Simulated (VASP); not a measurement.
# HfBe2 (P6/mmm) in VASP: further runs

The runs below take HfBe2 through single point, relaxation of cell and atoms, with PBEsol.

Program: VASP 6.6.1. These are calculated values, not measurements. Logs are shortened: lines on timing, memory, paths and dates and some standing lists are left out, and cuts for length are marked.

## (1) The cell of the first run

It takes space group P6/mmm (No. 191, hexagonal). Conventional cell: a = 3.771 Å, b = 3.771 Å, c = 3.129 Å, α = 90.00°, β = 90.00°, γ = 120.00°. Within 3.5 Å of Hf (site symmetry 6/mmm) lie 12 Be at 2.68 Å and 2 Hf at 3.13 Å. Within 2.9 Å of Be (site symmetry -6m2) lie 3 Be at 2.18 Å and 6 Hf at 2.68 Å.

## (2) Single point, PBEsol

The input, INCAR:

```
  PREC = Accurate
  ENCUT = 520
  EDIFF = 1E-6
  ISMEAR = -1
  SIGMA = 0.05
  LREAL = False
  LASPH = True
  NELM = 100
  ALGO = Normal
  ISIF = 2
  LWAVE = False
  LCHARG = False
  GGA = PS
  NBANDS = 14
```

The input, KPOINTS:

```
Automatic mesh
0
Gamma
  6 6 7
```

The input, POSCAR:

```
HfBe2
1.0
    3.7707312636      0.0000002880      0.0000000000
   -1.8853658812      3.2655489211      0.0000000000
    0.0000000000      0.0000000000      3.1288668696
Hf Be
1 2
Direct
    0.0000000000      0.0000000000      0.0000000000
    0.3333333333      0.6666666667      0.5000000000
    0.6666666667      0.3333333333      0.5000000000
```

Potentials or basis: VASP PAW PBE potentials, release 64 (Hf_pv, Be).

Command:

```bash
$ cat potpaw_PBE.64/Hf_pv/POTCAR potpaw_PBE.64/Be/POTCAR > POTCAR
$ mpirun -np 1 vasp_std > vasp.out
```

OUTCAR:

```text
PREC = Accurate
   ENCUT = 520
   EDIFF = 1E-6
   ISMEAR = -1
   LREAL = False
   LASPH = True
   NELM = 100
   ISIF = 2
   GGA = PS

 ion  position               nearest neighbor table
   1  0.000  0.000  0.000-   2 2.68   3 2.68   2 2.68   3 2.68   2 2.68   2 2.68   3 2.68   3 2.68
                             3 2.68   3 2.68   2 2.68   2 2.68
   2  0.333  0.667  0.500-   3 2.18   3 2.18   3 2.18   1 2.68   1 2.68   1 2.68   1 2.68   1 2.68
                             1 2.68
   3  0.667  0.333  0.500-   2 2.18   2 2.18   2 2.18   1 2.68   1 2.68   1 2.68   1 2.68   1 2.68
                             1 2.68

  LATTYP: Found a hexagonal cell.
 ALAT       =     3.7707312636
 C/A-ratio  =     0.8297772105

  Lattice vectors:

 A1 = (   3.7707312636,   0.0000002880,   0.0000000000)
 A2 = (  -1.8853658812,   3.2655489211,   0.0000000000)
 A3 = (   0.0000000000,   0.0000000000,   3.1288668696)

Analysis of symmetry for initial positions (statically):
=====================================================================
 Subroutine PRICEL returns:
 Original cell was already a primitive cell.

 Routine SETGRP: Setting up the symmetry group for a
 hexagonal supercell.

 Subroutine GETGRP returns: Found 24 space group operations
 (whereof 24 operations were pure point group operations)
 out of a pool of 24 trial point group operations.

The static configuration has the point symmetry D_6h.

Analysis of symmetry for dynamics (positions and initial velocities):
=====================================================================
 Subroutine PRICEL returns:
 Original cell was already a primitive cell.

 Routine SETGRP: Setting up the symmetry group for a
 hexagonal supercell.

 Subroutine GETGRP returns: Found 24 space group operations
 (whereof 24 operations were pure point group operations)
 out of a pool of 24 trial point group operations.

The dynamic configuration has the point symmetry D_6h.

 Subroutine INISYM returns: Found 24 space group operations
 (whereof 24 operations are pure point group operations),
 and found     1 'primitive' translations

----------------------------------------------------------------------------------------

                                     Primitive cell

  volume of cell :      38.5273

  direct lattice vectors                    reciprocal lattice vectors
     3.770731264  0.000000288  0.000000000     0.265200537  0.153113628  0.000000000
    -1.885365881  3.265548921  0.000000000    -0.000000023  0.306227216  0.000000000
[... 100 lines left out ...]
   EMIN   =  10.00;   EMAX   =-10.00  energy-range for DOS
   EFERMI =   0.00;   METHOD = LEGACY
   ISMEAR =    -1;   SIGMA  =   0.05  broadening in eV -4-tet -1-fermi 0-gaus
   EFERMI_NEDOS =   21; number of points for ismear=-14 and -15
   IALGO  =     38    algorithm
   IMIX   =      4    mixing-type and parameters
     AMIX     =   0.40;   BMIX     =  1.00
     AMIX_MAG =   1.60;   BMIX_MAG =  1.00
  volume/ion in A,a.u.               =      12.84        86.67
  Fermi-wavevector in a.u.,A,eV,Ry     =   1.168229  2.207632 18.568665  1.364758
  Thomas-Fermi vector in A             =   2.304718
   LORBIT       =      0    0 simple, 1 ext, 2 COOP (PROOUT), +10 PAW based schemes
   GGA     = PS    functional components
   LHFCALC =     F    Hartree Fock is set to
   AEXX    =    0.0000 exact exchange contribution
   IVDW    =     0    specifies the selected vdW correction
   LEPSILON=     F    determine dielectric tensor
   LRPA    =     F    only Hartree local field effects (RPA)
 non-spin polarized calculation
  energy-cutoff  :      520.00
  volume of cell :       38.53
 maximum number of plane-waves:      1047
 NGX is ok and might be reduce to    28
   NGX = 13   NGY = 13   NGZ = 11

 number of electron      14.0000000 magnetization

 Free energy of the ion-electron system (eV)
  ---------------------------------------------------
  ext. energy  EPLUGINS =         0.00000000
  ---------------------------------------------------
  free energy    TOTEN  =       -18.98484061 eV

  energy without entropy =      -18.96767264  energy(sigma->0) =      -18.97625662

 E-fermi :   4.4836     XC(G=0): -11.0369

 val. band max:        4.4738046974   @ k =   0.1667   0.1667   0.1429
 cond. band min:       4.5372563618   @ k =   0.3333   0.1667   0.2857
 fundamental gap:      0.0634516644
 Fermi energy:         4.4835610262

 k-point     1 :       0.0000    0.0000    0.0000
  band No.  band energies     occupation
      1     -25.2708      2.00000
      2     -25.2708      2.00000
      3     -24.9502      2.00000
      4      -3.5464      2.00000
      5       3.4333      2.00000
      6       3.4333      2.00000
      7       4.0678      1.99951
      8       8.5848      0.00000
      9       9.2439      0.00000
     10       9.2439      0.00000
     11      10.2686      0.00000
     12      10.2686      0.00000
     13      10.6590      0.00000
     14      13.1844      0.00000
[... 377 lines left out ...]
      1     -25.4130      2.00000
      2     -25.3046      2.00000
      3     -25.2393      2.00000
      4       0.2122      2.00000
      5       1.7204      2.00000
      6       3.1418      2.00000
      7       3.3080      2.00000
      8       4.3279      1.91492
      9       7.9299      0.00000
     10      10.1955      0.00000
     11      10.9485      0.00000
     12      11.5492      0.00000
     13      12.6978      0.00000
     14      14.9542      0.00000

 [... further k-points ...]

------------------------ aborting loop because EDIFF is reached ----------------------------------------

  FORCE on cell =-STRESS in cart. coord.  units (eV):
  Direction    XX          YY          ZZ          XY          YZ          ZX
  --------------------------------------------------------------------------------------
  -------------------------------------------------------------------------------------
  Total        0.0278111      0.0278111      0.0022394      0.0000000     -0.0000000      0.0000000
  in kB        1.1565359      1.1565359      0.0931247      0.0000000     -0.0000000      0.0000000
  external PRESSURE =       0.8020655 kB  Pullay stress =       0.0000000 kB

 VOLUME and BASIS-vectors are now :
 -----------------------------------------------------------------------------
  energy-cutoff  :      520.00
  volume of cell :       38.53
      direct lattice vectors                 reciprocal lattice vectors
     3.770731264  0.000000288  0.000000000     0.265200537  0.153113628  0.000000000
    -1.885365881  3.265548921  0.000000000    -0.000000023  0.306227216  0.000000000
     0.000000000  0.000000000  3.128866870     0.000000000  0.000000000  0.319604522

 POSITION                                       TOTAL-FORCE (eV/Angst)
 -----------------------------------------------------------------------------------
      0.00000      0.00000      0.00000         0.000000     -0.000000      0.000000
     -0.00000      2.17703      1.56443         0.000000      0.000000      0.000000
      1.88537      1.08852      1.56443        -0.000000     -0.000000      0.000000
 -----------------------------------------------------------------------------------
    total drift:                               -0.000000      0.000000      0.000000

  FREE ENERGIE OF THE ION-ELECTRON SYSTEM (eV)
  ---------------------------------------------------
  free  energy   TOTEN  =       -18.9848406088 eV

  energy  without entropy=      -18.9676726389  energy(sigma->0) =      -18.97625662
```

Wall time 13 s (1 thread of Intel Xeon 8259CL, shared host); peak memory 0.15 GiB.

Results:

```yaml
Free_energy: -18.9848 eV
Pressure: 0.1 GPa
Band_gap_on_the_k_mesh: zero (bands 7 and 8 overlap by 2.87 eV)
```

Levels at points of the mesh, in eV from the Fermi level:
| k point | band 3 | band 4 | band 5 | band 6 | band 7 | band 8 | band 9 | band 10 | band 11 | band 12 |
| --- | --- | --- | --- | --- | --- | --- | --- | --- | --- | --- |
| (0.00, 0.00, 0.00) | -29.43 | -8.03 | -1.05 | -1.05 | -0.42 | 4.10 | 4.76 | 4.76 | 5.79 | 5.79 |
| (0.50, 0.00, 0.00) | -29.42 | -5.42 | -4.03 | -0.93 | 0.19 | 1.71 | 3.69 | 3.83 | 4.33 | 7.75 |

Caveat: the PAW data sets were made with another functional, which shifts forces and pressure a little; spin-orbit coupling is left out, which moves the levels of the heavy elements.

## (3) Relaxation of cell and atoms, PBEsol

This run uses another cell than the first one, of 13.07 Å³/atom.

The input, INCAR:

```
SYSTEM = HfBe2
PREC = Accurate
ENCUT = 600
EDIFF = 1E-7
ISMEAR = -1
SIGMA = 0.05
LREAL = .FALSE.
LASPH = .TRUE.
NELM = 60
ALGO = Normal
ISIF = 3
LWAVE = .FALSE.
LCHARG = .FALSE.
GGA = PS
IBRION = 2
NSW = 80
EDIFFG = -0.03
```

The input, KPOINTS:

```
regular mesh
0
G
  6 6 7
  0 0 0
```

The input, POSCAR:

```
HfBe2
1.0
    3.7795010000      0.0000000000      0.0000000000
   -1.8897510000      3.2731440000      0.0000000000
    0.0000000000      0.0000000000      3.1699580000
Hf Be
1 2
Direct
    0.0000000000      0.0000000000      0.0000000000
    0.3333333333      0.6666666667      0.5000000000
    0.6666666667      0.3333333333      0.5000000000
```

Potentials or basis: VASP PAW PBE potentials, release 64 (Hf_pv, Be).

Command:

```bash
$ cat potpaw_PBE.64/Hf_pv/POTCAR potpaw_PBE.64/Be/POTCAR > POTCAR
$ mpirun -np 1 vasp_std > vasp.out
```

OUTCAR:

```text
SYSTEM = HfBe2
   PREC = Accurate
   ENCUT = 600
   EDIFF = 1E-7
   ISMEAR = -1
   LREAL = .FALSE.
   LASPH = .TRUE.
   NELM = 60
   ISIF = 3
   GGA = PS
   IBRION = 2
   NSW = 80
   EDIFFG = -0.03

 ion  position               nearest neighbor table
   1  0.000  0.000  0.000-   3 2.70   3 2.70   2 2.70   2 2.70   3 2.70   3 2.70   2 2.70   2 2.70
                             2 2.70   3 2.70   2 2.70   3 2.70
   2  0.333  0.667  0.500-   3 2.18   3 2.18   3 2.18   1 2.70   1 2.70   1 2.70   1 2.70   1 2.70
                             1 2.70
   3  0.667  0.333  0.500-   2 2.18   2 2.18   2 2.18   1 2.70   1 2.70   1 2.70   1 2.70   1 2.70
                             1 2.70

  LATTYP: Found a hexagonal cell.
 ALAT       =     3.7795010000
 C/A-ratio  =     0.8387239479

  Lattice vectors:

 A1 = (   3.7795010000,   0.0000000000,   0.0000000000)
 A2 = (  -1.8897510000,   3.2731440000,   0.0000000000)
 A3 = (   0.0000000000,   0.0000000000,   3.1699580000)

Analysis of symmetry for initial positions (statically):
=====================================================================
 Subroutine PRICEL returns:
 Original cell was already a primitive cell.

 Routine SETGRP: Setting up the symmetry group for a
 hexagonal supercell.

 Subroutine GETGRP returns: Found 24 space group operations
 (whereof 24 operations were pure point group operations)
 out of a pool of 24 trial point group operations.

The static configuration has the point symmetry D_6h.

Analysis of symmetry for dynamics (positions and initial velocities):
=====================================================================
 Subroutine PRICEL returns:
 Original cell was already a primitive cell.

 Routine SETGRP: Setting up the symmetry group for a
 hexagonal supercell.

 Subroutine GETGRP returns: Found 24 space group operations
 (whereof 24 operations were pure point group operations)
 out of a pool of 24 trial point group operations.
[... 142 lines left out ...]

 number of electron      13.9999999 magnetization

 Free energy of the ion-electron system (eV)
  ---------------------------------------------------
  ext. energy  EPLUGINS =         0.00000000
  ---------------------------------------------------
  free energy    TOTEN  =       -18.97875058 eV

  energy without entropy =      -18.96127453  energy(sigma->0) =      -18.97001256

------------------------ aborting loop because EDIFF is reached ----------------------------------------

  FORCE on cell =-STRESS in cart. coord.  units (eV):
  Direction    XX          YY          ZZ          XY          YZ          ZX
  --------------------------------------------------------------------------------------
  -------------------------------------------------------------------------------------
  Total       -0.3926336     -0.3926337     -0.8546276      0.0000001      0.0000000      0.0000000
  in kB      -16.0415014    -16.0415026    -34.9167990      0.0000025      0.0000000      0.0000000
  external PRESSURE =     -22.3332677 kB  Pullay stress =       0.0000000 kB
[... 98 lines left out ...]
--------------------------------------- Ionic step        4  -------------------------------------------

 number of electron      14.0000000 magnetization

 Free energy of the ion-electron system (eV)
  ---------------------------------------------------
  ext. energy  EPLUGINS =         0.00000000
  ---------------------------------------------------
  free energy    TOTEN  =       -18.98513545 eV

  energy without entropy =      -18.96795132  energy(sigma->0) =      -18.97654338

 E-fermi :   4.4812     XC(G=0): -11.0368

 val. band max:        4.4704240619   @ k =   0.1667   0.1667   0.1429
 cond. band min:       4.5340706476   @ k =   0.3333   0.1667   0.2857
 fundamental gap:      0.0636465857
 Fermi energy:         4.4812406175

 k-point     1 :       0.0000    0.0000    0.0000
  band No.  band energies     occupation
      1     -25.2719      2.00000
      2     -25.2719      2.00000
      3     -24.9540      2.00000
      4      -3.5467      2.00000
      5       3.4401      2.00000
      6       3.4401      2.00000
      7       4.0692      1.99947
      8       8.5600      0.00000
      9       9.2355      0.00000
     10       9.2355      0.00000
     11      10.2774      0.00000
[... 309 lines left out ...]
 k-point    24 :       0.3333    0.0000    0.4286
  band No.  band energies     occupation
      1     -25.4122      2.00000
      2     -25.3067      2.00000
      3     -25.2410      2.00000
      4       0.2083      2.00000
      5       1.7176      2.00000
      6       3.1453      2.00000
      7       3.3038      2.00000
      8       4.3258      1.91450
      9       7.9318      0.00000
     10      10.1938      0.00000
     11      10.9537      0.00000

 [... further k-points ...]

------------------------ aborting loop because EDIFF is reached ----------------------------------------

  FORCE on cell =-STRESS in cart. coord.  units (eV):
  Direction    XX          YY          ZZ          XY          YZ          ZX
  --------------------------------------------------------------------------------------
  -------------------------------------------------------------------------------------
  Total        0.0467517      0.0467517     -0.0385079     -0.0000000     -0.0000000     -0.0000000
  in kB        1.9441504      1.9441506     -1.6013362     -0.0000003     -0.0000000     -0.0000000
  external PRESSURE =       0.7623216 kB  Pullay stress =       0.0000000 kB
[... 18 lines left out ...]
  FREE ENERGIE OF THE ION-ELECTRON SYSTEM (eV)
  ---------------------------------------------------
  free  energy   TOTEN  =       -18.9851354495 eV

  energy  without entropy=      -18.9679513167  energy(sigma->0) =      -18.97654338

 reached required accuracy - stopping structural energy minimisation
```

It took 52 s on 1 thread of Intel Xeon 8259CL, shared host; peak memory 0.18 GiB.

Results:

| Item | Value |
| --- | --- |
| Free energy | -18.9851 eV |
| Relaxed volume | 12.84 Å³/atom |
| Relaxed cell | a = 3.769 Å, b = 3.769 Å, c = 3.132 Å, α = 90.00°, β = 90.00°, γ = 120.00° |
| Space group after relaxing (to 0.1 Å) | P6/mmm (No. 191) |
| Energy gained by relaxing | 2.1 meV/atom |
| Ionic steps | 4 |
| Pressure after relaxing | 0.1 GPa |
| Band gap on the k mesh | zero (bands 7 and 8 overlap by 2.89 eV) |

Stress tensor (GPa, compression positive):
```
 0.19  0.00  0.00
 0.00  0.19  0.00
 0.00  0.00 -0.16
```

The path:
```tsv
step	energy change (eV)	largest force (eV/Å)	pressure (GPa)	volume (Å³)
1	0.0000	0.0000	-2.23	39.22
2	-0.0049	0.0000	1.26	38.19
3	-0.0059	0.0000	0.19	38.49
4	-0.0064	0.0000	0.08	38.53
```

Final structure:
```
Hf Be
1.0
     3.76875    0.00000    0.00000
    -1.88438    3.26383    0.00000
     0.00000    0.00000    3.13222
Hf Be
1 2
Direct
  0.00000 0.00000 0.00000
  0.33333 0.66667 0.50000
  0.66667 0.33333 0.50000
```

Levels at points of the mesh, in eV from the Fermi level:
```
           k point  band 5  band 6  band 7  band 8  band 9  band 10
(0.00, 0.00, 0.00)   -1.04   -1.04   -0.41    4.08    4.75     4.75
(0.50, 0.00, 0.00)   -4.02   -0.93    0.20    1.69    3.70     3.85
```

Caveat: the PAW data sets were made with another functional, which shifts forces and pressure a little; spin-orbit coupling is left out, which moves the levels of the heavy elements.

The gap in the log of VASP goes by the Fermi energy; the results here count the filled bands.